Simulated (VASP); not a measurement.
# Cs16Br15O (a cell with a defect) in VASP: a series of runs, part 2 of 2

VASP 6.6.1.

### Step 3. Electric field gradients, PBE

INCAR reads:

```
PREC = Accurate
ENCUT = 520
EDIFF = 1E-8
ISMEAR = -1
SIGMA = 0.01
LREAL = Auto
LASPH = T
NELM = 60
ALGO = Fast
ISIF = 2
LWAVE = F
LCHARG = F
GGA = PE
LEFG = T
NBANDS = 150
```

KPOINTS reads:

```
Automatic mesh
0
Gamma
  2 2 2
```

POSCAR reads:

```
Cs16Br15O
1.0
    0.0000000000      8.6512444400      8.6512444400
    8.6512444400      0.0000000000      8.6512444400
    8.6512444400      8.6512444400      0.0000000000
Cs O Br
16 1 15
Direct
    0.0000000000      0.0000000000      0.0000000000
    0.5000000000      0.0000000000      0.0000000000
    0.0000000000      0.5000000000      0.0000000000
    0.0000000000      0.0000000000      0.5000000000
    0.2500000000      0.2500000000      0.2500000000
    0.5000000000      0.5000000000      0.0000000000
    0.5000000000      0.0000000000      0.5000000000
    0.7500000000      0.2500000000      0.2500000000
    0.0000000000      0.5000000000      0.5000000000
    0.2500000000      0.7500000000      0.2500000000
    0.2500000000      0.2500000000      0.7500000000
    0.5000000000      0.5000000000      0.5000000000
    0.7500000000      0.7500000000      0.2500000000
    0.7500000000      0.2500000000      0.7500000000
    0.2500000000      0.7500000000      0.7500000000
    0.7500000000      0.7500000000      0.7500000000
    0.1250000000      0.1250000000      0.1250000000
    0.6250000000      0.1250000000      0.1250000000
    0.1250000000      0.6250000000      0.1250000000
    0.1250000000      0.1250000000      0.6250000000
    0.3750000000      0.3750000000      0.3750000000
    0.6250000000      0.6250000000      0.1250000000
    0.6250000000      0.1250000000      0.6250000000
    0.8750000000      0.3750000000      0.3750000000
    0.1250000000      0.6250000000      0.6250000000
    0.3750000000      0.8750000000      0.3750000000
    0.3750000000      0.3750000000      0.8750000000
    0.6250000000      0.6250000000      0.6250000000
    0.8750000000      0.8750000000      0.3750000000
    0.8750000000      0.3750000000      0.8750000000
    0.3750000000      0.8750000000      0.8750000000
    0.8750000000      0.8750000000      0.8750000000
```

Potentials or basis: VASP PAW PBE potentials, release 64 (Cs_sv, O, Br).

Started as:

```bash
$ cat potpaw_PBE.64/Cs_sv/POTCAR potpaw_PBE.64/O/POTCAR potpaw_PBE.64/Br/POTCAR > POTCAR
$ mpirun -np 1 vasp_std > vasp.out
```

OUTCAR:

```text
PREC = Accurate
   ENCUT = 520
   EDIFF = 1E-8
   ISMEAR = -1
   LREAL = Auto
   LASPH = T
   NELM = 60
   ISIF = 2
   GGA = PE

 ion  position               nearest neighbor table
   1  0.000  0.000  0.000-
   2  0.500  0.000  0.000-
   3  0.000  0.500  0.000-
   4  0.000  0.000  0.500-
   5  0.250  0.250  0.250-
   6  0.500  0.500  0.000-
[... 24 lines left out ...]
  31  0.375  0.875  0.875-
  32  0.875  0.875  0.875-

  LATTYP: Found a face centered cubic cell.
 ALAT       =    17.3024888800

  Lattice vectors:

 A1 = (   0.0000000000,   8.6512444400,   8.6512444400)
[... 723 lines left out ...]
   5      -0.000     0.000    -0.000     3.453     3.453     3.453
   6       0.000     0.000    -0.000     0.112    -0.111    -0.111
[... 24 lines left out ...]
  31       1.866    -0.933    -0.933     0.000     0.000     0.000
  32       0.000     0.000    -0.000     0.000     0.000     0.000
---------------------------------------------------------------------

 Electric field gradients after diagonalization (V/A^2)
 (convention: |V_zz| > |V_xx| > |V_yy|)
----------------------------------------------------------------------
 ion       V_xx      V_yy      V_zz     asymmetry (V_yy - V_xx)/ V_zz
----------------------------------------------------------------------
   1      -3.453    -3.453     6.906       0.000
   2      -3.453    -3.452     6.905       0.000
   3      -3.453    -3.452     6.905       0.000
   4      -3.453    -3.452     6.905       0.000
   5      -3.453    -3.453     6.906       0.000
   6      -0.112    -0.111     0.222       0.006
[... 24 lines left out ...]
  31      -0.933    -0.933     1.866       0.000
  32      -0.000    -0.000     0.001       0.000
----------------------------------------------------------------------

           NMR quadrupolar parameters

 Cq : quadrupolar parameter    Cq=e*Q*V_zz/h
 eta: asymmetry parameters     (V_yy - V_xx)/ V_zz
 Q  : nuclear electric quadrupole moment in mb (millibarn)
----------------------------------------------------------------------
 ion       Cq(MHz)       eta       Q (mb)
----------------------------------------------------------------------
   1       0.017       0.000       1.000
   2       0.017       0.000       1.000
   3       0.017       0.000       1.000
   4       0.017       0.000       1.000
   5       0.017       0.000       1.000
   6       0.001       0.006       1.000
[... 24 lines left out ...]
  31       0.005       0.000       1.000
  32       0.000       0.000       1.000
----------------------------------------------------------------------
```

Run time: 31 min. Hardware: 1 thread of Intel Xeon 6975P-C (Granite Rapids), shared host; peak memory 1.8 GiB.

What came out:

* Free energy: -96.2153 eV
* Pressure: 0.4 GPa
* Largest force: 0.174 eV/Å
* Band gap on the k mesh: none (metal or under the smearing width)

Forces in eV/Å, atoms in the order of the input:
```
Cs   0.100  0.100  0.100
Cs   0.100 -0.100 -0.100
Cs  -0.100  0.100 -0.100
Cs  -0.100 -0.100  0.100
Cs  -0.100 -0.100 -0.100
Cs  -0.001 -0.001  0.001
Cs  -0.001  0.001 -0.001
Cs  -0.100  0.100  0.100
Cs   0.001 -0.001 -0.001
Cs   0.100 -0.100  0.100
Cs   0.100  0.100 -0.100
Cs   0.001  0.001  0.001
Cs   0.001  0.001 -0.001
Cs   0.001 -0.001  0.001
Cs  -0.001  0.001  0.001
Cs  -0.001 -0.001 -0.001
O    0.000  0.000  0.000
Br   0.000  0.000  0.000
Br   0.000  0.000  0.000
Br   0.000  0.000  0.000
Br   0.000  0.000  0.000
Br   0.000  0.000  0.000
Br   0.000  0.000  0.000
Br  -0.011  0.000  0.000
Br   0.000  0.000  0.000
Br   0.000 -0.011  0.000
Br   0.000  0.000 -0.011
Br   0.000  0.000  0.000
Br   0.000  0.000  0.011
Br   0.000  0.011  0.000
Br   0.011  0.000  0.000
Br   0.000  0.000  0.000
```

Electric field gradients, principal values (V/Å²):
```tsv
atom	Vxx	Vyy	Vzz
1 Cs	-3.453	-3.453	6.906
2 Cs	-3.452	-3.453	6.905
3 Cs	-3.452	-3.453	6.905
4 Cs	-3.452	-3.453	6.905
5 Cs	-3.453	-3.453	6.906
6 Cs	-0.111	-0.112	0.222
7 Cs	-0.111	-0.112	0.222
8 Cs	-3.452	-3.453	6.905
9 Cs	-0.111	-0.112	0.222
10 Cs	-3.452	-3.453	6.905
11 Cs	-3.452	-3.453	6.905
12 Cs	-0.112	-0.112	0.224
13 Cs	-0.111	-0.112	0.222
14 Cs	-0.111	-0.112	0.222
15 Cs	-0.111	-0.112	0.222
16 Cs	-0.112	-0.112	0.224
17 O	0.002	0.002	-0.004
18 Br	-0.014	-0.370	0.384
19 Br	-0.014	-0.370	0.384
20 Br	-0.014	-0.370	0.384
21 Br	0.000	0.000	0.001
22 Br	-0.013	-0.371	0.384
23 Br	-0.013	-0.371	0.384
24 Br	-0.933	-0.933	1.866
25 Br	-0.013	-0.371	0.384
26 Br	-0.933	-0.933	1.866
27 Br	-0.933	-0.933	1.866
28 Br	0.000	0.000	0.001
29 Br	-0.933	-0.933	1.866
30 Br	-0.933	-0.933	1.866
31 Br	-0.933	-0.933	1.866
32 Br	0.000	0.000	0.001
```

Caveat: an odd number of electrons without spin polarisation forces a metal; a magnetic or distorted state may lie lower. Spin-orbit coupling is left out, which matters for the levels of Cs.
